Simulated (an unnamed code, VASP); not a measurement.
# MnAs: VASP beside the unnamed code, part 2 of 3

One calculation is typed for both programs; each brings its own data sets and cutoff. How far apart do they land? The cell is taken from a series of VASP runs on this material, whose earlier steps may have relaxed, scaled or displaced it; both programs get it as it stands.

VASP 6.6.1 and the unnamed code.

So far: The starting structure; the unnamed code: relaxation of cell and atoms, PBEsol, DFT+U.

### Step 3. VASP: relaxation of cell and atoms, PBEsol, DFT+U

Level of this step: PBEsol, DFT+U (Mn d 3.9 eV), spin-polarised from a ferromagnetic start; plane waves and PAW (As, Mn_pv) (VASP).

The same cell, functional, mesh and smearing now go to VASP, with its own data sets and cutoff.

Lines of VASP's logs that name or quote its potential files are left out.

Contents of INCAR:

```
SYSTEM = MnAs
PREC = Accurate
ENCUT = 450
EDIFF = 1E-06
NELM = 100
ISMEAR = 1
SIGMA = 0.15
LREAL = .FALSE.
ALGO = Normal
GGA = PS
NBANDS = 26
ISPIN = 2
MAGMOM = 0 0 4 4
LDAU = .TRUE.
LDAUTYPE = 2
LDAUL = -1 2
LDAUU = 0 3.9
LDAUJ = 0 0
LDAUPRINT = 1
LASPH = .TRUE.
LMAXMIX = 4
LORBIT = 11
LWAVE = .FALSE.
LCHARG = .FALSE.
KPAR = 4
IBRION = 2
NSW = 50
ISIF = 3
EDIFFG = -0.01
```

Contents of POSCAR:

```
MnAs
1.0
    3.7871821166      0.0000000000      0.0000000000
   -1.8935910583      3.2797959217      0.0000000000
    0.0000000000      0.0000000000      5.9345392109
As Mn
2 2
Direct
    0.6666666667      0.3333333333      0.7500000000
    0.3333333333      0.6666666667      0.2500000000
    0.0000000000      0.0000000000      0.5000000000
    0.0000000000      0.0000000000      0.0000000000
```

Contents of KPOINTS:

```
Automatic mesh
0
Gamma
12 12 6
0 0 0
```

PAW data sets: As and Mn_pv (PBE family, release 64).

Run with:

```console
$ mpirun -np 4 vasp_std
```

Numbers of over 12 decimals in the logs are rounded to 6 here.

The program printed:

```text
[banner, memory and clock lines left out]
running    4 mpi-ranks, on    1 nodes
 distrk:  each k-point on    1 cores,    4 groups
 distr:  one band on    1 cores,    1 groups

 POSCAR found type information on POSCAR AsMn
 POSCAR found :  2 types and       4 ions
|                                                                             |
|               ----> ADVICE to this user running VASP <----                  |
|                                                                             |
|     You enforced a specific xc type in the INCAR file but a different       |
|     [... a line on the potential file left out ...]
|     I HOPE YOU KNOW WHAT YOU ARE DOING!                                     |
|                                                                             |

 LDA part: xc-table for (Slater+PW92), standard interpolation
 POSCAR, INCAR and KPOINTS ok, starting setup
 FFT: planning ... GRIDC
 FFT: planning ... GRID_SOFT
 FFT: planning ... GRID
 WAVECAR not read
 entering main loop
       N       E                     dE             d eps       ncg     rms          rms(c)
DAV:   1     0.312188194312E+03    0.31219E+03   -0.18709E+04  8768   0.132E+03
DAV:   2    -0.733795269534E+01   -0.31953E+03   -0.30738E+03  8068   0.378E+02
DAV:   3    -0.259738661119E+02   -0.18636E+02   -0.18191E+02  9276   0.967E+01
DAV:   4    -0.264173311577E+02   -0.44347E+00   -0.44154E+00  8794   0.138E+01
DAV:   5    -0.264231337619E+02   -0.58026E-02   -0.57986E-02  8992   0.189E+00    0.154E+01
DAV:   6    -0.264007474275E+02    0.22386E-01   -0.31849E+01  8450   0.590E+01    0.200E+01
DAV:   7    -0.259730305592E+02    0.42772E+00   -0.48133E+00  8292   0.248E+01    0.765E+00
DAV:   8    -0.260086878185E+02   -0.35657E-01   -0.46078E-01  9334   0.585E+00    0.418E+00
DAV:   9    -0.259893920270E+02    0.19296E-01   -0.85726E-02  9016   0.261E+00    0.132E+00
DAV:  10    -0.260026551639E+02   -0.13263E-01   -0.29058E-02  8936   0.190E+00    0.309E-01
DAV:  11    -0.260036159264E+02   -0.96076E-03   -0.26464E-03  8276   0.433E-01    0.132E-01
DAV:  12    -0.260036501808E+02   -0.34254E-04   -0.15832E-04  8600   0.985E-02    0.550E-02
DAV:  13    -0.260036646830E+02   -0.14502E-04   -0.75044E-05  9246   0.534E-02    0.311E-02
DAV:  14    -0.260036698114E+02   -0.51284E-05   -0.61925E-06  8238   0.251E-02    0.139E-02
DAV:  15    -0.260036698971E+02   -0.85775E-07   -0.27565E-06  7476   0.143E-02
   1 F= -.26003670E+02 E0= -.26003466E+02  d E =-.260037E+02  mag=     8.0371
 curvature:   0.00 expect dE= 0.000E+00 dE for cont linesearch  0.000E+00
 trial: gam= 0.00000 g(F)=  0.214E-47 g(S)=  0.228E-03 ort = 0.000E+00 (trialstep = 0.100E+01)
 search vector abs. value=  0.228E-03
 bond charge predicted
       N       E                     dE             d eps       ncg     rms          rms(c)
DAV:   1    -0.260082373867E+02   -0.45676E-02   -0.69553E-02  8412   0.319E+00    0.657E-01
DAV:   2    -0.260040681213E+02    0.41693E-02   -0.20505E-02  8568   0.188E+00    0.659E-01
DAV:   3    -0.260039103488E+02    0.15777E-03   -0.81464E-04  8338   0.329E-01    0.110E-01
DAV:   4    -0.260037585174E+02    0.15183E-03   -0.34279E-04  9424   0.150E-01    0.632E-02
DAV:   5    -0.260037207970E+02    0.37720E-04   -0.15857E-04  8446   0.836E-02    0.243E-02
DAV:   6    -0.260037208763E+02   -0.79238E-07   -0.61954E-06  8294   0.195E-02
   2 F= -.26003721E+02 E0= -.26003505E+02  d E =-.509791E-04  mag=     8.0383
 trial-energy change:   -0.000051  1 .order   -0.000012   -0.000228    0.000204
 step:   0.6506(harm=  0.5281)  dis= 0.00000  next Energy=   -26.003755 (dE=-0.850E-04)
 bond charge predicted
       N       E                     dE             d eps       ncg     rms          rms(c)
DAV:   1    -0.260042872716E+02   -0.56647E-03   -0.82718E-03  8408   0.110E+00    0.226E-01
DAV:   2    -0.260037876040E+02    0.49967E-03   -0.25055E-03  8566   0.657E-01    0.226E-01
DAV:   3    -0.260037658623E+02    0.21742E-04   -0.10029E-04  8348   0.116E-01    0.383E-02
DAV:   4    -0.260037461665E+02    0.19696E-04   -0.39936E-05  9470   0.511E-02    0.220E-02
DAV:   5    -0.260037395857E+02    0.65808E-05   -0.18404E-05  8426   0.286E-02    0.839E-03
DAV:   6    -0.260037389689E+02    0.61675E-06   -0.67392E-07  4174   0.671E-03
   3 F= -.26003739E+02 E0= -.26003527E+02  d E =-.690718E-04  mag=     8.0379
 curvature:  -0.25 expect dE=-0.212E-05 dE for cont linesearch -0.202E-05
 trial: gam=-0.15184 g(F)=  0.221E-47 g(S)=  0.861E-05 ort = 0.433E-04 (trialstep = 0.930E+00)
 search vector abs. value=  0.729E-06
 reached required accuracy - stopping structural energy minimisation
```

OUTCAR, selected parts (step 3):

```text
ion  position               nearest neighbor table
   1  0.667  0.333  0.750-   3 2.64   4 2.64   3 2.64   4 2.64   3 2.64   4 2.64
   2  0.333  0.667  0.250-   3 2.64   4 2.64   3 2.64   4 2.64   3 2.64   4 2.64
   3  0.000  0.000  0.500-   1 2.64   2 2.64   2 2.64   1 2.64   1 2.64   2 2.64   4 2.97   4 2.97

  LATTYP: Found a hexagonal cell.
 ALAT       =     3.7871821166
 C/A-ratio  =     1.5670065574

 Subroutine GETGRP returns: Found 24 space group operations
 (whereof 12 operations were pure point group operations)

The static configuration has the point symmetry D_3d.
 The point group associated with its full space group is D_6h.

 Found     76 irreducible k-points:

   k-points           NKPTS =     76   k-points in BZ     NKDIM =     76   number of bands    NBANDS=     26

   dimension x,y,z NGX =    28 NGY =   28 NGZ =   42
   dimension x,y,z NGXF=    56 NGYF=   56 NGZF=   84

   ENCUT  =  450.0 eV  33.07 Ry    5.75 a.u.   6.55  6.55 10.26*2*pi/ulx,y,z

   NELECT =      36.0000    total number of electrons

 k-points in reciprocal lattice and weights: Automatic mesh
   0.00000000  0.00000000  0.00000000       0.001
   0.08333333 -0.00000000  0.00000000       0.007
   0.16666667  0.00000000  0.00000000       0.007
   0.25000000  0.00000000  0.00000000       0.007
   0.33333333  0.00000000  0.00000000       0.007
   0.41666667  0.00000000  0.00000000       0.007
   0.50000000  0.00000000  0.00000000       0.003
   0.08333333  0.08333333  0.00000000       0.007
   0.16666667  0.08333333  0.00000000       0.014
[...]
0.33333333  0.25000000  0.50000000       0.014
   0.33333333  0.33333333  0.50000000       0.002

atom =   3  type =  2  l = 2

 onsite density matrix

spin component  1

[...]
0.0179  0.0000 -0.0000  0.8972 -0.0000
  0.0000  0.0179 -0.0000 -0.0000  0.9107

spin component  2

  0.0676  0.0000 -0.0000 -0.0576 -0.0000
  0.0000  0.1068  0.0000 -0.0000 -0.0576
 -0.0000  0.0000  0.0462  0.0000 -0.0000
 -0.0576 -0.0000  0.0000  0.1068  0.0000
 -0.0000 -0.0576 -0.0000  0.0000  0.0676

 occupancies and eigenvectors

  o =  0.0263  v =  0.0000  0.0000  0.0000  0.0000  0.0000  0.0000  0.5823  0.0000  0.0000  0.8130      0.0000  0.0000  0.0000  0.0000  0.0000  0.0000  0.0000  0.0000  0.0000  0.0000
  o =  0.0263  v =  0.0000  0.0000  0.0000  0.0000  0.0000 -0.8130  0.0000  0.0000 -0.5823  0.0000      0.0000  0.0000  0.0000  0.0000  0.0000  0.0000  0.0000  0.0000  0.0000  0.0000
  o =  0.0462  v =  0.0000  0.0000  0.0000  0.0000  0.0000  0.0000 -0.0000  1.0000  0.0000 -0.0000      0.0000  0.0000  0.0000  0.0000  0.0000  0.0000  0.0000  0.0000  0.0000  0.0000
  o =  0.1481  v =  0.0000  0.0000  0.0000  0.0000  0.0000  0.0000 -0.8130 -0.0000 -0.0000  0.5823      0.0000  0.0000  0.0000  0.0000  0.0000  0.0000  0.0000  0.0000  0.0000  0.0000
  o =  0.1481  v =  0.0000  0.0000  0.0000  0.0000  0.0000 -0.5823 -0.0000  0.0000  0.8130  0.0000      0.0000  0.0000  0.0000  0.0000  0.0000  0.0000  0.0000  0.0000  0.0000  0.0000
  o =  0.8848  v =  0.0000  0.8228 -0.0000 -0.0000 -0.5683  0.0000  0.0000  0.0000  0.0000  0.0000      0.0000  0.0000  0.0000  0.0000  0.0000  0.0000  0.0000  0.0000  0.0000  0.0000
  o =  0.8848  v = -0.5683  0.0000 -0.0000  0.8228 -0.0000  0.0000  0.0000  0.0000  0.0000  0.0000      0.0000  0.0000  0.0000  0.0000  0.0000  0.0000  0.0000  0.0000  0.0000  0.0000
  o =  0.9224  v =  0.0000  0.0000  1.0000  0.0000  0.0000  0.0000  0.0000  0.0000  0.0000  0.0000      0.0000  0.0000  0.0000  0.0000  0.0000  0.0000  0.0000  0.0000  0.0000  0.0000
  o =  0.9231  v = -0.0000  0.5683 -0.0000 -0.0000  0.8228  0.0000  0.0000  0.0000  0.0000  0.0000      0.0000  0.0000  0.0000  0.0000  0.0000  0.0000  0.0000  0.0000  0.0000  0.0000
  o =  0.9231  v =  0.8228  0.0000 -0.0000  0.5683  0.0000  0.0000  0.0000  0.0000  0.0000  0.0000      0.0000  0.0000  0.0000  0.0000  0.0000  0.0000  0.0000  0.0000  0.0000  0.0000

 average (electrostatic) potential at core
       1 -48.1443       2 -48.1443       3 -69.0386       4 -69.0386

 E-fermi :   5.9975

 spin component 1
 k-point     1 :       0.0000    0.0000    0.0000
  band No.  band energies     occupation
    ...
     15       1.2386      1.00000
     16       1.2386      1.00000
     17       1.7806      1.00000
     18       1.7806      1.00000
     19       2.9988      1.00000
     20       6.5631     -0.00000
     21       6.5631     -0.00000
     22       7.2693     -0.00000
     23       7.9056     -0.00000
     24       7.9056     -0.00000
    ...

 k-point     2 :       0.0833   -0.0000    0.0000
  band No.  band energies     occupation
    ...
     16       1.2602      1.00000
     17       1.7576      1.00000
     18       1.7786      1.00000
     19       2.9954      1.00000
     20       5.8361      1.03132
     21       6.3281     -0.00392
     22       7.2964     -0.00000
     23       7.3213     -0.00000
     24       7.9600     -0.00000
     25      10.1338      0.00000
    ...

 k-point     3 :       0.1667    0.0000    0.0000
  band No.  band energies     occupation
    ...
     17       1.7032      1.00000
     18       1.7732      1.00000
     19       2.9862      1.00000
     20       4.5655      1.00000
     21       5.7980      1.03398
     22       6.3125     -0.00571
     23       7.4006     -0.00000
     24       8.0381     -0.00000
     25      10.6246      0.00000
     26      11.4228      0.00000

 k-point     4 :       0.2500    0.0000    0.0000
  band No.  band energies     occupation
    ...
     18       1.7660      1.00000
     19       2.9705      1.00000
     20       3.4377      1.00000
     21       5.1966      1.00000
     22       5.3206      1.00000
     23       7.2745     -0.00000
     24       8.0844     -0.00000
     25      10.3815      0.00000
     26      11.2927      0.00000

 k-point     5 :       0.3333    0.0000    0.0000
  band No.  band energies     occupation
    ...
     18       1.7595      1.00000
     19       2.6916      1.00000
     20       2.9421      1.00000
     21       4.4154      1.00000
     22       4.6530      1.00000
     23       6.7415     -0.00000
     24       8.1061     -0.00000
     25      10.0915      0.00000
     26      10.8007      0.00000

 k-point     6 :       0.4167    0.0000    0.0000
  band No.  band energies     occupation
    ...
     18       1.7557      1.00000
     19       2.3019      1.00000
     20       2.8870      1.00000
     21       3.7040      1.00000
     22       4.2621      1.00000
     23       6.0575      0.18959
     24       8.1149     -0.00000
     25       9.9560      0.00000
     26      10.3416      0.00000

  Total        0.0110106      0.0110106      0.0217107     -0.0000000     -0.0000000      0.0000000
  in kB        0.2388712      0.2388712      0.4710064     -0.0000000     -0.0000000      0.0000000
  external PRESSURE =       0.3162496 kB  Pullay stress =       0.0000000 kB

  energy-cutoff  :      450.00
  volume of cell :       73.85
      direct lattice vectors                 reciprocal lattice vectors
     3.789336475  0.000000000  0.000000000     0.263898444  0.152361838  0.000000000
    -1.894668237  3.281661650  0.000000000     0.000000000  0.304723676  0.000000000
     0.000000000 -0.000000000  5.938812877     0.000000000 -0.000000000  0.168383820

 POSITION                                       TOTAL-FORCE (eV/Angst)
 -----------------------------------------------------------------------------------
      1.89467      1.09389      4.45411         0.000000      0.000000      0.000000
     -0.00000      2.18777      1.48470        -0.000000     -0.000000      0.000000
     -0.00000     -0.00000      2.96941         0.000000      0.000000      0.000000
     -0.00000      0.00000      0.00000         0.000000     -0.000000      0.000000
 -----------------------------------------------------------------------------------
    total drift:                               -0.000000      0.000000      0.000000

  FREE ENERGIE OF THE ION-ELECTRON SYSTEM (eV)
  ---------------------------------------------------
  free  energy   TOTEN  =       -26.0037389689 eV

  energy  without entropy=      -26.0031036917  energy(sigma->0) =      -26.00352721

 reached required accuracy - stopping structural energy minimisation

 total charge
# of ion       s       p       d       tot
------------------------------------------
    1        1.244   1.528   0.030   2.802
    2        1.244   1.528   0.030   2.802
    3        0.280   6.234   4.913  11.427
    4        0.280   6.234   4.913  11.427
--------------------------------------------------
tot          3.048  15.524   9.886  28.457

 magnetization (x)
# of ion       s       p       d       tot
------------------------------------------
    1        0.016  -0.252   0.008  -0.227
    2        0.016  -0.252   0.008  -0.227
    3        0.045   0.031   4.135   4.211
    4        0.045   0.031   4.135   4.211
--------------------------------------------------
tot          0.121  -0.441   8.286   7.967

[... 6 further parts left out ...]
```

CONTCAR:

```
MnAs
   1.00000000000000
     3.7893364745250531    0.0000000000000000    0.0000000000000000
    -1.8946682372625265    3.2816616503918827    0.0000000000000000
     0.0000000000000000   -0.0000000000000000    5.9388128774226452
  As              Mn
     2     2
Direct
     0.6666666667000030    0.3333333332999970    0.7500000000000000
     0.3333333332999970    0.6666666667000030    0.2500000000000000
     0.0000000000000000    0.0000000000000000    0.5000000000000000
     0.0000000000000000    0.0000000000000000    0.0000000000000000
```

The magnetic state follows from one typed start and may not be the lowest. A U on the itinerant d states of such a compound is hard to justify; it moves the bands at the Fermi level and favours large moments. The run keeps the 24 symmetry operations of its start, so it cannot find a distortion of lower symmetry.

### Step 4. Side by side

Known differences besides the potentials themselves: U acts on the PAW sphere in VASP and on atomic orbitals in the unnamed code, so only states and trends compare; both relaxations stop at a tolerance, which leaves soft axes loose, and VASP keeps its plane-wave basis; the data sets hold 60 valence electrons in the unnamed code (default PAW (the set named soft_2) files) and 36 in VASP; the cutoff is 420 eV in the unnamed code and 450 eV in VASP; the unnamed code makes its cores anew for this functional, VASP keeps those of its PBE data sets; the unnamed code adds a Pulay correction to the stress that steers its cell, VASP none; site moments are counted in spheres of each program's own size. Total energies have different zeros and are not compared.

The two programs side by side:

```tsv
quantity	unnamed code	VASP	difference
volume (Å³)	74.67	73.85	+1.11 %
edge a after relaxation, in the typed setting (Å)	3.810	3.789	+0.55 %
edge c after relaxation, in the typed setting (Å)	5.939	5.939	+0.01 %
total moment (μB)	8.05	8.04	+0.01
moment on Mn3 (μB)	4.16	4.21	-0.05
moment on Mn4 (μB)	4.16	4.21	-0.05
moment on As1 (μB)	-0.26	-0.23	-0.04
moment on As2 (μB)	-0.26	-0.23	-0.04
```

The walks stopped with 0.00 GPa left in the unnamed code and 0.03 GPa in VASP; each walk ends within a tolerance, so the volume difference is uncertain by about these residues over the bulk modulus, most in soft cells.

(Continued in part 3 of 3.)

[Lines on the potential files, build, host, timing and source positions are cut from VASP's logs without a mark.]

[Logs are printed without paths, hosts, clocks, repeated set-up lines and the standing remarks that a program may print on its own settings, such as how far it seeks lower states.]

[Hosts, paths, dates, database ids (printed as entryN), source tags and the programs' standing remarks are cut or masked in the printed files.]
